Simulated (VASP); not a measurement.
# RbSbO3 (Pm-3m) in VASP: single point with PBEsol

Aim: the single point of RbSbO3 with PBEsol.

Everything below comes from runs of VASP 6.6.1. Logs are shortened: lines on timing, memory, paths and dates and some standing lists are left out, and cuts for length are marked.

**1. The crystal as given**

It takes space group Pm-3m (No. 221, cubic). The conventional cell has a = 4.091 Å, b = 4.091 Å, c = 4.091 Å, α = 90.00°, β = 90.00°, γ = 90.00°. Around Rb (site symmetry m-3m) lie 12 O at 2.89 Å. Around Sb (site symmetry m-3m) lie 6 O at 2.05 Å. O (site symmetry 4/mmm) is surrounded by 2 Sb at 2.05 Å.

The cell comes from a database or a generator and needn't be the stable form of this composition.

**2. Single point, PBEsol**

The input, INCAR:

```
PREC = Accurate
ENCUT = 520
EDIFF = 1E-7
ISMEAR = -1
SIGMA = 0.02
LREAL = F
LASPH = T
NELM = 80
ALGO = Normal
ISIF = 2
LWAVE = F
LCHARG = T
GGA = PS
LELF = T
LVHAR = T
NBANDS = 24
```

The input, KPOINTS:

```
regular mesh
0
Gamma
  4 4 4
```

The input, POSCAR:

```
RbSbO3
1.0
    4.0905400000      0.0000000000      0.0000000000
    0.0000000000      4.0905400000      0.0000000000
    0.0000000000      0.0000000000      4.0905400000
Rb Sb O
1 1 3
Direct
    0.0000000000      0.0000000000      0.0000000000
    0.5000000000      0.5000000000      0.5000000000
    0.5000000000      0.5000000000      0.0000000000
    0.5000000000      0.0000000000      0.5000000000
    0.0000000000      0.5000000000      0.5000000000
```

Potentials or basis: VASP PAW PBE potentials, release 64 (Rb_sv, Sb, O).

On the command line:

```sh
$ cat potpaw_PBE.64/Rb_sv/POTCAR potpaw_PBE.64/Sb/POTCAR potpaw_PBE.64/O/POTCAR > POTCAR
$ mpirun -np 1 vasp_std > vasp.out
```

OUTCAR:

```text
PREC = Accurate
   ENCUT = 520
   EDIFF = 1E-7
   ISMEAR = -1
   LREAL = F
   LASPH = T
   NELM = 80
   ISIF = 2
   GGA = PS

 ion  position               nearest neighbor table
   1  0.000  0.000  0.000-   3 2.89   4 2.89   5 2.89   4 2.89   5 2.89   3 2.89   5 2.89   5 2.89
                             3 2.89   4 2.89   4 2.89   3 2.89   2 3.54   2 3.54   2 3.54   2 3.54
   2  0.500  0.500  0.500-   3 2.05   4 2.05   5 2.05   3 2.05   4 2.05   5 2.05   1 3.54   1 3.54
                             1 3.54   1 3.54   1 3.54   1 3.54   1 3.54   1 3.54
   3  0.500  0.500  0.000-   2 2.05   2 2.05   1 2.89   1 2.89   1 2.89   1 2.89
   4  0.500  0.000  0.500-   2 2.05   2 2.05   1 2.89   1 2.89   1 2.89   1 2.89
   5  0.000  0.500  0.500-   2 2.05   2 2.05   1 2.89   1 2.89   1 2.89   1 2.89

  LATTYP: Found a simple cubic cell.
 ALAT       =     4.0905400000

  Lattice vectors:

 A1 = (   4.0905400000,   0.0000000000,   0.0000000000)
 A2 = (   0.0000000000,   4.0905400000,   0.0000000000)
 A3 = (   0.0000000000,   0.0000000000,   4.0905400000)

Analysis of symmetry for initial positions (statically):
=====================================================================
 Subroutine PRICEL returns:
 Original cell was already a primitive cell.

 Routine SETGRP: Setting up the symmetry group for a
 simple cubic supercell.

 Subroutine GETGRP returns: Found 48 space group operations
 (whereof 48 operations were pure point group operations)
 out of a pool of 48 trial point group operations.

The static configuration has the point symmetry O_h .

Analysis of symmetry for dynamics (positions and initial velocities):
=====================================================================
 Subroutine PRICEL returns:
 Original cell was already a primitive cell.

 Routine SETGRP: Setting up the symmetry group for a
 simple cubic supercell.

 Subroutine GETGRP returns: Found 48 space group operations
 (whereof 48 operations were pure point group operations)
 out of a pool of 48 trial point group operations.

The dynamic configuration has the point symmetry O_h .

 Subroutine INISYM returns: Found 48 space group operations
 (whereof 48 operations are pure point group operations),
 and found     1 'primitive' translations

----------------------------------------------------------------------------------------

                                     Primitive cell

  volume of cell :      68.4450

  direct lattice vectors                    reciprocal lattice vectors
     4.090540000  0.000000000  0.000000000     0.244466501  0.000000000  0.000000000
     0.000000000  4.090540000  0.000000000     0.000000000  0.244466501  0.000000000
     0.000000000  0.000000000  4.090540000     0.000000000  0.000000000  0.244466501

  length of vectors
     4.090540000  4.090540000  4.090540000     0.244466501  0.244466501  0.244466501

  position of ions in fractional coordinates (direct lattice)
     0.000000000  0.000000000  0.000000000
     0.500000000  0.500000000  0.500000000
     0.500000000  0.500000000  0.000000000
     0.500000000  0.000000000  0.500000000
     0.000000000  0.500000000  0.500000000

  ion indices of the primitive-cell ions
   primitive index   ion index
                 1           1
                 2           2
                 3           3
                 4           4
                 5           5

----------------------------------------------------------------------------------------

 KPOINTS: regular mesh

Automatic generation of k-mesh.
 Grid dimensions read from file:
 generate k-points for:    4    4    4

 Generating k-lattice:

  Cartesian coordinates                     Fractional coordinates (reciprocal lattice)
     0.061116625  0.000000000  0.000000000     0.250000000  0.000000000  0.000000000
     0.000000000  0.061116625  0.000000000     0.000000000  0.250000000  0.000000000
     0.000000000  0.000000000  0.061116625     0.000000000  0.000000000  0.250000000

  Length of vectors
     0.061116625  0.061116625  0.061116625

  Shift w.r.t. Gamma in fractional coordinates (k-lattice)
     0.000000000  0.000000000  0.000000000

 Subroutine IBZKPT returns following result:
 ===========================================

 Found     10 irreducible k-points:

 Following reciprocal coordinates:
            Coordinates               Weight
  0.000000  0.000000  0.000000      1.000000
  0.250000  0.000000  0.000000      6.000000
  0.500000  0.000000  0.000000      3.000000
  0.250000  0.250000  0.000000     12.000000
  0.500000  0.250000  0.000000     12.000000
  0.500000  0.500000  0.000000      3.000000
  0.250000  0.250000  0.250000      8.000000
  0.500000  0.250000  0.250000     12.000000
  0.500000  0.500000  0.250000      6.000000
  0.500000  0.500000  0.500000      1.000000
   k-points           NKPTS =     10   k-points in BZ     NKDIM =     10   number of bands    NBANDS=     24
   number of dos      NEDOS =    301   number of ions     NIONS =      5
   total plane-waves  NPLWV =  27000
   dimension x,y,z NGX =    30 NGY =   30 NGZ =   30
   dimension x,y,z NGXF=    60 NGYF=   60 NGZF=   60
   ions per type =               1   1   3
   NGX,Y,Z   is equivalent  to a cutoff of  12.19, 12.19, 12.19 a.u.
   NGXF,Y,Z  is equivalent  to a cutoff of  24.38, 24.38, 24.38 a.u.
 SYSTEM =  unknown system
   PREC   = accura    normal or accurate (medium, high low for compatibility)
   ISTART =      0    job   : 0-new  1-cont  2-samecut
   ICHARG =      2    charge: 1-file 2-atom 10-const
   ISPIN  =      1    spin polarized calculation?
   LNONCOLLINEAR =      F non collinear calculations
   LSORBIT =      F    spin-orbit coupling
   LASPH  =      T    aspherical Exc in radial PAW
   ENCUT  =  520.0 eV  38.22 Ry    6.18 a.u.   7.61  7.61  7.61*2*pi/ulx,y,z
   NELM   =     80;   NELMIN=  2; NELMDL= -5     # of ELM steps
   EDIFF  = 0.1E-06   stopping-criterion for ELM
   LREAL  =      F    real-space projection
   EDIFFG = 0.1E-05   stopping-criterion for IOM
   NSW    =      0    number of steps for IOM
   IBRION =     -1    ionic relax: 0-MD 1-quasi-New 2-CG
   NFREE  =      0    steps in history (QN), initial steepest desc. (CG)
   ISIF   =      2    stress and relaxation
   ISYM   =      2    0-nonsym 1-usesym 2-fastsym
   POTIM  = 0.5000    time-step for ionic-motion
   TEBEG  =    0.0;   TEEND  =   0.0 temperature during run
   PSTRESS=    0.0 pullay stress
   NELECT =      32.0000    total number of electrons
   NUPDOWN=      -1.0000    fix difference up-down
   EMIN   =  10.00;   EMAX   =-10.00  energy-range for DOS
   EFERMI =   0.00;   METHOD = LEGACY
   ISMEAR =    -1;   SIGMA  =   0.02  broadening in eV -4-tet -1-fermi 0-gaus
   EFERMI_NEDOS =   21; number of points for ismear=-14 and -15
   IALGO  =     38    algorithm
   IMIX   =      4    mixing-type and parameters
     AMIX     =   0.40;   BMIX     =  1.00
     AMIX_MAG =   1.60;   BMIX_MAG =  1.00
  volume/ion in A,a.u.               =      13.69        92.38
  Fermi-wavevector in a.u.,A,eV,Ry     =   1.270606  2.401097 21.965779  1.614439
  Thomas-Fermi vector in A             =   2.403584
   LORBIT       =      0    0 simple, 1 ext, 2 COOP (PROOUT), +10 PAW based schemes
   GGA     = PS    functional components
   LHFCALC =     F    Hartree Fock is set to
   AEXX    =    0.0000 exact exchange contribution
   IVDW    =     0    specifies the selected vdW correction
   LEPSILON=     F    determine dielectric tensor
   LRPA    =     F    only Hartree local field effects (RPA)
 non-spin polarized calculation
  energy-cutoff  :      520.00
  volume of cell :       68.45
 maximum number of plane-waves:      1856
   NGX = 15   NGY = 15   NGZ = 15

 number of electron      31.9999979 magnetization

 Free energy of the ion-electron system (eV)
  ---------------------------------------------------
  ext. energy  EPLUGINS =         0.00000000
  ---------------------------------------------------
  free energy    TOTEN  =       -28.62432808 eV

  energy without entropy =      -28.62229724  energy(sigma->0) =      -28.62331266

 E-fermi :   3.4783     XC(G=0): -10.9117

 val. band max:        3.4459701025   @ k =   0.5000   0.5000   0.5000
 cond. band min:       3.9568758957   @ k =   0.2500   0.0000   0.0000
 fundamental gap:      0.5109057933
 Fermi energy:         3.4783165776

 k-point     1 :       0.0000    0.0000    0.0000
  band No.  band energies     occupation
      1     -20.0278      2.00000
      2     -15.0478      2.00000
      3     -12.4998      2.00000
      4     -12.4998      2.00000
      5      -4.5656      2.00000
      6      -4.5656      2.00000
[... 16 lines left out ...]
     23      12.8329      0.00000
     24      15.0489      0.00000

 k-point     2 :       0.2500    0.0000    0.0000
  band No.  band energies     occupation
      1     -19.9904      2.00000
      2     -14.8838      2.00000
      3     -12.9389      2.00000
      4     -12.4891      2.00000
      5      -4.3777      2.00000
      6      -4.3777      2.00000
[... 16 lines left out ...]
     23      13.2681      0.00000
     24      13.8119      0.00000

 k-point     3 :       0.5000    0.0000    0.0000
  band No.  band energies     occupation
      1     -19.9522      2.00000
      2     -14.6194      2.00000
      3     -13.4616      2.00000
      4     -12.4786      2.00000
      5      -4.1450      2.00000
      6      -4.1450      2.00000
[... 16 lines left out ...]
     23      14.1717      0.00000
     24      15.1969      0.00000
[... 136 lines left out ...]
 k-point     9 :       0.5000    0.5000    0.2500
  band No.  band energies     occupation
      1     -19.8911      2.00000
      2     -13.6072      2.00000
      3     -13.5020      2.00000
      4     -13.5020      2.00000
      5      -7.0091      2.00000
      6      -4.5936      2.00000
[... 16 lines left out ...]
     23      14.9846      0.00000
     24      14.9846      0.00000

 k-point    10 :       0.5000    0.5000    0.5000
  band No.  band energies     occupation
      1     -19.8763      2.00000
      2     -13.4694      2.00000
      3     -13.4694      2.00000
      4     -13.4694      2.00000
      5      -7.8998      2.00000
      6      -4.7802      2.00000
[... 16 lines left out ...]
     23      15.0153      0.00000
     24      15.0153      0.00000

------------------------ aborting loop because EDIFF is reached ----------------------------------------

  FORCE on cell =-STRESS in cart. coord.  units (eV):
  Direction    XX          YY          ZZ          XY          YZ          ZX
  --------------------------------------------------------------------------------------
  -------------------------------------------------------------------------------------
  Total       -2.3118626     -2.3118626     -2.3118626     -0.0000000     -0.0000000      0.0000000
  in kB      -54.1166215    -54.1166215    -54.1166215     -0.0000000     -0.0000000      0.0000000
  external PRESSURE =     -54.1166215 kB  Pullay stress =       0.0000000 kB

 VOLUME and BASIS-vectors are now :
 -----------------------------------------------------------------------------
  energy-cutoff  :      520.00
  volume of cell :       68.45
      direct lattice vectors                 reciprocal lattice vectors
     4.090540000  0.000000000  0.000000000     0.244466501  0.000000000  0.000000000
     0.000000000  4.090540000  0.000000000     0.000000000  0.244466501  0.000000000
     0.000000000  0.000000000  4.090540000     0.000000000  0.000000000  0.244466501

 POSITION                                       TOTAL-FORCE (eV/Angst)
 -----------------------------------------------------------------------------------
      0.00000      0.00000      0.00000         0.000000      0.000000      0.000000
      2.04527      2.04527      2.04527         0.000000      0.000000      0.000000
      2.04527      2.04527      0.00000         0.000000      0.000000      0.000000
      2.04527      0.00000      2.04527         0.000000      0.000000      0.000000
      0.00000      2.04527      2.04527         0.000000      0.000000      0.000000
 -----------------------------------------------------------------------------------
    total drift:                                0.000000      0.000000     -0.000000

  FREE ENERGIE OF THE ION-ELECTRON SYSTEM (eV)
  ---------------------------------------------------
  free  energy   TOTEN  =       -28.6243280821 eV

  energy  without entropy=      -28.6222972373  energy(sigma->0) =      -28.62331266
```

It took 14 s on 1 thread of Intel Xeon Platinum 8488C (Sapphire Rapids), shared host; peak memory 0.17 GiB.

Results:

| Property | Result |
| --- | --- |
| Free energy | -28.6243 eV |
| Pressure | -5.4 GPa |
| Band gap on the k mesh | none (metal or under the smearing width) |

Levels at points of the mesh, in eV from the Fermi level:
```
           k point  band 14  band 15  band 16  band 17  band 18  band 19
(0.00, 0.00, 0.00)    -1.05    -0.75    -0.75    -0.75     7.72     7.72
(0.50, 0.00, 0.00)    -1.21    -1.14    -1.14     2.63     7.65     9.33
(0.50, 0.50, 0.00)    -1.35    -1.35    -0.07     4.94     6.55     6.55
(0.50, 0.50, 0.50)    -0.03    -0.03    -0.03     4.83     4.83     4.83
```

Caveat: the k mesh is coarse (spacing up to 0.38 Å⁻¹), so the values aren't converged; the PAW data sets were made with another functional, which shifts forces and pressure a little. Spin-orbit coupling is left out, which matters for the levels of Sb.
